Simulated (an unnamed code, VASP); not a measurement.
# H8C6F5 (amorphous poly(vinylidene fluoride) at 300 K) in two plane-wave programs

Aim: how closely do two programs agree when they are given the same cell, functional and k mesh? Of the first pair: The structure shown is the start of the unnamed-code relaxation below; VASP solves that cell, so the two are compared at the walk's first step.

Main program and level: unnamed code; plane waves, with VASP 6.6.1 beside it; PBE with D4.

**1. Set-up**

The cell holds 114 atoms: 36 C, 30 F and 48 H. Cell: a = 10.302 Å, b = 10.302 Å, c = 10.302 Å, α = 90.0°, β = 90.0°, γ = 90.0°. As first built, before any earlier steps moved the atoms or strained the cell (in the runner's words): 3 poly(vinylidene fluoride) chains of 5 units placed at random, at 1.6 g/cm^3; overlaps pushed apart, then 20 ps at 800 K with MMFF94 bonds, angles, torsions, charges and radii (Halgren, J. Comput. Chem. 17, 490 (1996)) in harmonic and 12-6 forms; charges of ions scaled by 0.8. Snapshot after 30 ps at 300 K and fixed volume.

**2. The unnamed code: relaxation, PBE with D4**

The unnamed code runs on its default PAW (the set named soft_2) files.

The two programs are compared at the cell with which this relaxation starts, whose forces are those of its first step.

Input file input.yaml:

```yaml
crystal:
  lattice:
    - [10.30155, 0.0, 0.0]
    - [0.0, 10.30155, 0.0]
    - [0.0, 0.0, 10.30155]
  atoms:
    - { symbol: C, position: [0.61375, 0.23066, 0.26887] }
    - { symbol: C, position: [0.60712, 0.18548, 0.12444] }
    - { symbol: C, position: [0.54459, 0.05208, 0.13216] }
    - { symbol: F, position: [0.41392, 0.07008, 0.15628] }
    - { symbol: F, position: [0.5998, 0.99159, 0.23986] }
    - { symbol: C, position: [0.56118, 0.98013, 0.00907] }
    - { symbol: C, position: [0.51817, 0.84552, 0.03529] }
    - { symbol: F, position: [0.3879, 0.84459, 0.06052] }
    - { symbol: F, position: [0.58486, 0.78673, 0.12787] }
    - { symbol: C, position: [0.53631, 0.75871, 0.91942] }
    - { symbol: C, position: [0.41867, 0.76097, 0.83448] }
    - { symbol: F, position: [0.38456, 0.88778, 0.81526] }
    - { symbol: F, position: [0.32163, 0.69458, 0.90248] }
    - { symbol: C, position: [0.43038, 0.69337, 0.70068] }
    - { symbol: C, position: [0.48302, 0.79851, 0.60389] }
    - { symbol: F, position: [0.38416, 0.88428, 0.58612] }
    - { symbol: F, position: [0.58354, 0.86713, 0.65689] }
    - { symbol: C, position: [0.51806, 0.74638, 0.4649] }
    - { symbol: C, position: [0.62979, 0.65465, 0.46802] }
    - { symbol: F, position: [0.5789, 0.53926, 0.50752] }
    - { symbol: F, position: [0.71095, 0.68872, 0.5683] }
    - { symbol: C, position: [0.70916, 0.64616, 0.34358] }
    - { symbol: H, position: [0.63628, 0.32812, 0.27544] }
    - { symbol: H, position: [0.69485, 0.17588, 0.31746] }
    - { symbol: H, position: [0.52129, 0.20531, 0.30937] }
    - { symbol: H, position: [0.54513, 0.25439, 0.06634] }
    - { symbol: H, position: [0.70083, 0.18042, 0.07906] }
    - { symbol: H, position: [0.66375, 0.99163, 0.9785] }
    - { symbol: H, position: [0.49494, 0.0178, 0.94096] }
    - { symbol: H, position: [0.54478, 0.65711, 0.9518] }
[... 78 atom lines left out ...]
    - { symbol: H, position: [0.9799, 0.64729, 0.23707] }
    - { symbol: H, position: [0.05068, 0.52272, 0.91445] }
    - { symbol: H, position: [0.97727, 0.66259, 0.84686] }
    - { symbol: H, position: [0.80304, 0.45786, 0.65234] }
    - { symbol: H, position: [0.95338, 0.53573, 0.65141] }
    - { symbol: H, position: [0.94102, 0.35998, 0.6915] }
kpoints:
  mp_grid: { grid: [1, 1, 1] }
hamiltonian:
  xc: pbe
  dispersion: d4
scf:
  occupations: { method: fixed }
output:
  forces: true
relax:
  f_tol: 0.05
  max_steps: 150
  cell: {}
```

On the command line:

```
dft run input.yaml --threads 4 --pin off --max-ram 8192MiB --backend cpu --events-out ev --progress --plain --runs-dir out
```

Numbers of over 12 decimals in the logs are rounded to 6 here.

Output:

```text
Engine: dft, x86_64-unknown-linux-gnu
Pseudopotentials: kind: paw
Pseudopotential: C, paw, valence charge 4, recommended cutoff 420 eV (normal), C.paw
Pseudopotential: F, paw, valence charge 7, recommended cutoff 420 eV (normal), F.paw
Pseudopotential: H, paw, valence charge 1, recommended cutoff 420 eV (normal), H.paw
Functional definition: PBE
  parameter kappa = 0.804
  parameter beta = 0.066725
  exchange = pbe_x(kappa = kappa, mu = beta*pi^2/3)
  correlation = pbe_c(beta = beta)
Crystal: 114 atoms, lattice volume = 1093.220 Å³
Basis set: ecut = 420 eV, 21367 PW (Γ), exchange–correlation on 144×144×144 points (8 copies of the dense FFT grid, shifted against one another)
Bands: 315, of which v1, the nominal top of the filled ones, is band 201 counted from 1 (200 counted from 0)
Symmetry: 1 space group operations
Space group: P1 (ITA 1), of the structure as read, at distance tolerance 1.0e-4 Å
k-points: 1
Non-local potential: C, projectors of the file, l = 0: 2, l = 1: 2, l = 2: 1
Non-local potential: F, projectors of the file, l = 0: 2, l = 1: 2, l = 2: 1
Non-local potential: H, projectors of the file, l = 0: 2, l = 1: 1
PAW form: soft (Blöchl's): semilocal exchange-correlation on the pseudo side does not see the compensation charge
PAW one-centre angular grid: C, 110 points (default); XC on 64 Gauss nodes
PAW one-centre angular grid: F, 110 points (default); XC on 64 Gauss nodes
PAW one-centre angular grid: H, 110 points (default); XC on 64 Gauss nodes
Initial density: superposition of atomic densities (neutral atoms: chi_scale 0, normalization atom), corrected by the library's trained network
Initial wavefunctions: pseudopotential atomic-orbital guess
Functional: x = pbe(κ = 0.804, μ = 0.219515), c = pbe(β = 0.066725)
SCF iter   1: F=—  HF=-34043.707444 eV  |F-HF|=—  |Δ(HF+E_count)|=         —  Δρ=5.19e-3  dr2=2.97e-1  ethr=1.77e-3  ⟨swp⟩=5.0  Hψ=982  notcnv=0  defer=112
preconditioner: auto → Resta (q_TF=auto, 2.309 Å⁻¹)  ε∞=2.5  [insulator: Δε(μ)=6.076 eV  Ē_g=18.643 eV  n_scr=250 (ndim 8)  ℏωp=22.5 eV  f_vac=0.250  ε∞_Penn≈2.5]
SCF iter   2: F=—  HF=-34043.659740 eV  |F-HF|=—  |Δ(HF+E_count)|=   4.77e-2  Δρ=2.40e-3  dr2=5.31e-2  ethr=7.38e-5  ⟨swp⟩=2.0  Hψ=451  notcnv=0  defer=112
SCF iter   3: F=—  HF=-34043.658632 eV  |F-HF|=—  |Δ(HF+E_count)|=   1.11e-3  Δρ=9.84e-4  dr2=1.23e-2  ethr=1.32e-5  ⟨swp⟩=3.0  Hψ=404  notcnv=0  defer=57
automatic band count: iteration 3 solves 260 bands in place of 315: the levels show a gap, and the empty bands left out lie too high to hold charge; the band table lists the bands solved (type scf.n_extra_bands for more)
SCF iter   4: F=—  HF=-34043.658215 eV  |F-HF|=—  |Δ(HF+E_count)|=   4.17e-4  Δρ=3.02e-4  dr2=1.12e-3  ethr=3.05e-6  ⟨swp⟩=3.0  Hψ=364  notcnv=0  defer=57
SCF iter   5: F=—  HF=-34043.658270 eV  |F-HF|=—  |Δ(HF+E_count)|=   5.56e-5  Δρ=1.11e-4  dr2=1.40e-4  ethr=2.79e-7  ⟨swp⟩=2.0  Hψ=382  notcnv=0  defer=57
SCF iter   6: F=—  HF=-34043.658297 eV  |F-HF|=—  |Δ(HF+E_count)|=   2.67e-5  Δρ=4.77e-5  dr2=1.87e-5  ethr=3.49e-8  ⟨swp⟩=2.0  Hψ=400  notcnv=0  defer=57
SCF iter   7: F=—  HF=-34043.659957 eV  |F-HF|=—  |Δ(HF+E_count)|=   1.66e-3  Δρ=2.03e-5  dr2=3.11e-6  ethr=4.65e-9  ⟨swp⟩=2.0  Hψ=460  notcnv=0  defer=56
SCF iter   8: F=—  HF=-34043.659957 eV  |F-HF|=—  |Δ(HF+E_count)|=   2.63e-7  Δρ=4.88e-6  dr2=2.65e-7  ethr=7.73e-10  ⟨swp⟩=2.0  Hψ=404  notcnv=0  defer=57
SCF iter   9: F=-34043.659957 eV  HF=-34043.659957 eV  |F-HF|=1.49e-8  |Δ(HF+E_count)|=   1.65e-8  Δρ=2.03e-6  dr2=3.82e-8  ethr=2.49e-11  ⟨swp⟩=4.0  Hψ=819  notcnv=0
SCF 1 converged in 9 iterations: F = -34043.659957 eV  dr2 = 3.82e-8
  greatest PAW one-centre occupation: 0.935 electrons in one spin orbital (limit 2), on the F atom at site 88 (counted from 0), in its partial waves of l = 0
relax step   1: F+E_penalty+E_count = -34043.65995666 eV  Δ(F+E_penalty+E_count) = +0.000e0 eV  max|allowed force component| = 3.939e0 eV/Å  Δτ_max = 0.0000 Å  P = +6.027 GPa  Ω = 1093.220 Å³  (9 SCF iters, dr2 threshold 1.00e-7 eV, accepted)
Crystal: 114 atoms, lattice volume = 1184.704 Å³
Basis set: ecut = 420 eV, 23153 PW (Γ), exchange–correlation on 144×144×144 points (8 copies of the dense FFT grid, shifted against one another)
Initial density: handed on by an earlier stage of this run
Initial wavefunctions: those handed on with the density
iter 1 solved again at ethr=1.43e-3 eV; its pass at ethr=3.10e-3 eV (dr2=5.76e0 eV) is discarded
SCF iter   1: F=—  HF=-34049.882989 eV  |F-HF|=—  |Δ(HF+E_count)|=         —  Δρ=2.98e-2  dr2=5.77e0  ethr=1.43e-3  ⟨swp⟩=1.0  Hψ=1013  notcnv=0  defer=50
automatic band count: iteration 1 solves 260 bands in place of 315: the levels show a gap, and the empty bands left out lie too high to hold charge; the band table lists the bands solved (type scf.n_extra_bands for more)
[...]
- { symbol: F, position: [0.409647, 0.837387, 0.131234] }
    - { symbol: F, position: [0.583580, 0.746689, 0.161259] }
    - { symbol: C, position: [0.513069, 0.740996, 0.947509] }
    - { symbol: C, position: [0.401902, 0.756234, 0.870190] }
    - { symbol: F, position: [0.363385, 0.885676, 0.857878] }
    - { symbol: F, position: [0.313467, 0.692079, 0.941710] }
    - { symbol: C, position: [0.413036, 0.697512, 0.734548] }
    - { symbol: C, position: [0.462886, 0.784459, 0.620248] }
    - { symbol: F, position: [0.373210, 0.868587, 0.575398] }
    - { symbol: F, position: [0.545081, 0.864791, 0.664606] }
    - { symbol: C, position: [0.513915, 0.717615, 0.498802] }
    - { symbol: C, position: [0.616701, 0.620993, 0.518554] }
    - { symbol: F, position: [0.578269, 0.511220, 0.593310] }
    - { symbol: F, position: [0.698545, 0.674005, 0.594330] }
    - { symbol: C, position: [0.676906, 0.576877, 0.392690] }
    - { symbol: H, position: [0.703531, 0.346827, 0.178236] }
    - { symbol: H, position: [0.744041, 0.208441, 0.278922] }
    - { symbol: H, position: [0.596600, 0.269509, 0.286318] }
    - { symbol: H, position: [0.580034, 0.215908, 0.045555] }
    - { symbol: H, position: [0.724257, 0.150925, 0.043481] }
    - { symbol: H, position: [0.657889, 0.934584, 0.984607] }
    - { symbol: H, position: [0.517797, 0.00894718, 0.973253] }
    - { symbol: H, position: [0.522244, 0.637815, 0.979734] }
    - { symbol: H, position: [0.588718, 0.762233, 0.880657] }
    - { symbol: H, position: [0.326062, 0.670186, 0.707779] }
    - { symbol: H, position: [0.466813, 0.607643, 0.744183] }
    - { symbol: H, position: [0.541202, 0.794866, 0.426095] }
    - { symbol: H, position: [0.443656, 0.666667, 0.456182] }
    - { symbol: H, position: [0.715315, 0.659493, 0.336277] }
    - { symbol: H, position: [0.746201, 0.504751, 0.417661] }
    - { symbol: H, position: [0.614879, 0.533320, 0.330687] }
    - { symbol: C, position: [0.600345, 0.202639, 0.713226] }
    - { symbol: C, position: [0.668986, 0.136655, 0.601336] }
    - { symbol: C, position: [0.775956, 0.057383, 0.646360] }
    - { symbol: F, position: [0.857439, 0.142625, 0.685513] }
    - { symbol: F, position: [0.748024, 0.980783, 0.759678] }
    - { symbol: C, position: [0.829947, 0.971614, 0.539962] }
    - { symbol: C, position: [0.943348, 0.894911, 0.567651] }
    - { symbol: F, position: [0.969924, 0.824042, 0.456286] }
    - { symbol: F, position: [0.922387, 0.802497, 0.669919] }
    - { symbol: C, position: [0.051954, 0.964262, 0.603273] }
    - { symbol: C, position: [0.103158, 0.063622, 0.501384] }
    - { symbol: F, position: [0.144533, 1.002230, 0.389646] }
    - { symbol: F, position: [0.016080, 0.151058, 0.457358] }
    - { symbol: C, position: [0.201342, 0.136884, 0.557191] }
    - { symbol: C, position: [0.249168, 0.253156, 0.474539] }
    - { symbol: F, position: [0.345745, 0.290483, 0.539549] }
    - { symbol: F, position: [0.293150, 0.214583, 0.352627] }
    - { symbol: C, position: [0.164306, 0.369328, 0.454517] }
    - { symbol: C, position: [0.216498, 0.499954, 0.412393] }
    - { symbol: F, position: [0.270515, 0.547186, 0.519775] }
    - { symbol: F, position: [0.121697, 0.585517, 0.391544] }
    - { symbol: C, position: [0.299303, 0.507842, 0.292178] }
    - { symbol: H, position: [0.559321, 0.130057, 0.781822] }
    - { symbol: H, position: [0.656495, 0.261097, 0.769521] }
    - { symbol: H, position: [0.531185, 0.266992, 0.672509] }
    - { symbol: H, position: [0.700661, 0.209109, 0.525625] }
    - { symbol: H, position: [0.612784, 0.072561, 0.551628] }
    - { symbol: H, position: [0.765516, 0.899599, 0.521131] }
    - { symbol: H, position: [0.843841, 0.032427, 0.448768] }
    - { symbol: H, position: [0.120159, 0.888665, 0.622156] }
[...]
- { symbol: C, position: [0.361101, 0.364568, 0.917934] }
    - { symbol: C, position: [0.319363, 0.234407, 0.977909] }
    - { symbol: C, position: [0.187066, 0.226945, -0.00727459] }
    - { symbol: F, position: [0.143097, 0.325362, 0.072158] }
    - { symbol: F, position: [0.139826, 0.256635, 0.869782] }
    - { symbol: C, position: [0.147773, 0.094889, 0.049940] }
    - { symbol: C, position: [0.017468, 0.069065, 0.055476] }
    - { symbol: F, position: [0.976226, 0.077159, 0.928920] }
    - { symbol: F, position: [0.955789, 0.165558, 0.122468] }
    - { symbol: C, position: [0.980781, 0.939923, 0.123735] }
    - { symbol: C, position: [0.049528, 0.817646, 0.084219] }
    - { symbol: F, position: [0.070120, 0.819499, 0.947879] }
    - { symbol: F, position: [0.158818, 0.818518, 0.137048] }
    - { symbol: C, position: [-0.00400791, 0.689504, 0.134030] }
    - { symbol: C, position: [0.898472, 0.637637, 0.055877] }
    - { symbol: F, position: [0.840832, 0.548849, 0.141127] }
    - { symbol: F, position: [0.816887, 0.737163, 0.028375] }
    - { symbol: C, position: [0.938427, 0.573129, 0.929003] }
    - { symbol: C, position: [0.849498, 0.493364, 0.863818] }
    - { symbol: F, position: [0.828552, 0.380253, 0.940865] }
    - { symbol: F, position: [0.742075, 0.560018, 0.859980] }
    - { symbol: C, position: [0.888650, 0.456847, 0.725773] }
[...]
- { symbol: H, position: [-0.011530, 0.945614, 0.230722] }
    - { symbol: H, position: [0.067084, 0.615479, 0.138321] }
    - { symbol: H, position: [0.961776, 0.700564, 0.235945] }
    - { symbol: H, position: [0.013590, 0.507379, 0.950301] }
    - { symbol: H, position: [0.968697, 0.649690, 0.857540] }
    - { symbol: H, position: [0.821751, 0.399168, 0.685551] }
    - { symbol: H, position: [0.902554, 0.544536, 0.661677] }
    - { symbol: H, position: [0.970014, 0.397699, 0.730833] }
```

Run time: 3.3 min. Hardware: 4 threads of Intel Xeon Platinum 8375C at 2.90GHz (Ice Lake), shared host; peak memory 1.3 GiB.

**3. VASP: single point, PBE with D4, start cell, pair 1**

The same cell, functional and mesh now go to VASP, with its own data sets.

Lines of VASP's logs that name or quote its potential files are left out.

Input file INCAR:

```
SYSTEM = H8C6F5
PREC = Accurate
ENCUT = 520
EDIFF = 1E-06
NELM = 120
ISMEAR = 0
SIGMA = 0.01
LREAL = Auto
ALGO = Normal
GGA = PE
IVDW = 13
NBANDS = 288
LORBIT = 11
LWAVE = .FALSE.
LCHARG = .FALSE.
ISIF = 2
LASPH = .TRUE.
GGA_COMPAT = .FALSE.
EFERMI = MIDGAP
NCORE = 4
```

Input file POSCAR:

```
H8C6F5
1.0
   10.3015500000      0.0000000000      0.0000000000
    0.0000000000     10.3015500000      0.0000000000
    0.0000000000      0.0000000000     10.3015500000
C F H
36 30 48
Direct
    0.6137522994      0.2306643175      0.2688721600
    0.6071222292      0.1854769428      0.1244375846
    0.5445879504      0.0520795414      0.1321645772
    0.5611776869      0.9801340575      0.0090665968
    0.5181744495      0.8455232465      0.0352859521
    0.5363076430      0.7587110678      0.9194247468
    0.4186748596      0.7609728633      0.8344763652
    0.4303818357      0.6933713859      0.7006809655
    0.4830243992      0.7985109037      0.6038897059
    0.5180579622      0.7463828259      0.4649009130
    0.6297887211      0.6546490577      0.4680169489
    0.7091554184      0.6461551902      0.3435793643
    0.6190913018      0.2120457601      0.7408108489
    0.6706951866      0.1442986735      0.6195863729
    0.7883182628      0.0658056312      0.6678412472
    0.8239536769      0.9756298809      0.5595759861
    0.9371211128      0.8901281846      0.5928331173
    0.0599133140      0.9570792745      0.6363411331
    0.1142255292      0.0485072635      0.5357252064
    0.2153753561      0.1403283972      0.5908528328
    0.2680858706      0.2368187312      0.4943236697
    0.1779343885      0.3528206920      0.4671141721
    0.2439438725      0.4721425417      0.4082880732
    0.3170784979      0.4496410734      0.2860831622
    0.2926744034      0.3907955599      0.9279283215
    0.2878887158      0.2569613311      0.9881910975
    0.1515500095      0.2147346758      0.0134542860
    0.1501327470      0.0790075280      0.0733384782
    0.0116487325      0.0337424951      0.0847736506
    0.9901616747      0.9102610772      0.1526857609
[... 78 atom lines left out ...]
    0.9799010828      0.6472909417      0.2370711204
    0.0506816935      0.5227174551      0.9144546209
    0.9772704108      0.6625896103      0.8468628507
    0.8030442021      0.4578631371      0.6523387257
    0.9533808019      0.5357252064      0.6514068271
    0.9410234382      0.3599846625      0.6914978814
```

Input file KPOINTS:

```
Automatic mesh
0
Gamma
1 1 1
0 0 0
```

Potentials, in the order of the species: C, F and H (PBE family, release 64).

On the command line:

```
mpirun -np 16 vasp_gam
```

Output:

```text
[banner, memory and clock lines left out]
running   16 mpi-ranks, on    1 nodes
[...]
LDA part: xc-table for (Slater+PW92), standard interpolation
 POSCAR, INCAR and KPOINTS ok, starting setup
[...]
entering main loop
       N       E                     dE             d eps       ncg     rms          rms(c)
DAV:   1     0.342246370640E+04    0.34225E+04   -0.23552E+05   584   0.136E+03
DAV:   2    -0.354235605176E+03   -0.37767E+04   -0.36063E+04   712   0.344E+02
DAV:   3    -0.666726290649E+03   -0.31249E+03   -0.31007E+03   688   0.102E+02
DAV:   4    -0.672890602238E+03   -0.61643E+01   -0.61379E+01   720   0.157E+01
[...]
DAV:  17    -0.621740769489E+03    0.15229E-05   -0.27679E-05   712   0.173E-02    0.700E-03
DAV:  18    -0.621740768260E+03    0.12285E-05   -0.10428E-05   704   0.933E-03    0.350E-03
DAV:  19    -0.621740767747E+03    0.51356E-06   -0.66571E-07   496   0.387E-03
   1 F= -.62761297E+03 E0= -.62761297E+03  d E =0.000000E+00
```

OUTCAR, selected parts (step 3):

```text
  FREE ENERGIE OF THE ION-ELECTRON SYSTEM (eV)
  ---------------------------------------------------
  free  energy   TOTEN  =      -627.6129679886 eV

  energy  without entropy=     -627.6129679886  energy(sigma->0) =     -627.61296799
```

The run ends at a pressure of 6.59 GPa, with forces up to 4.2 eV/Å.

(Part 1 of 2 ends here.)

[Lines on the potential files, build, host, timing and source positions are cut from VASP's logs without a mark.]

[Logs are printed without paths, hosts, clocks, repeated set-up lines and the standing remarks that a program may print on its own settings, such as how far it seeks lower states.]

[Hosts, paths, dates, database ids (printed as entryN), source tags and the programs' standing remarks are cut or masked in the printed files.]

[VASP runs that did not converge can be left out without a line of their own.]

[The MMFF94 radii named for the starting cell were scaled by 0.96; in molecules described by MMFF94, hydrogen bound to N, O or S took a small fixed 12-6 site in their place.]
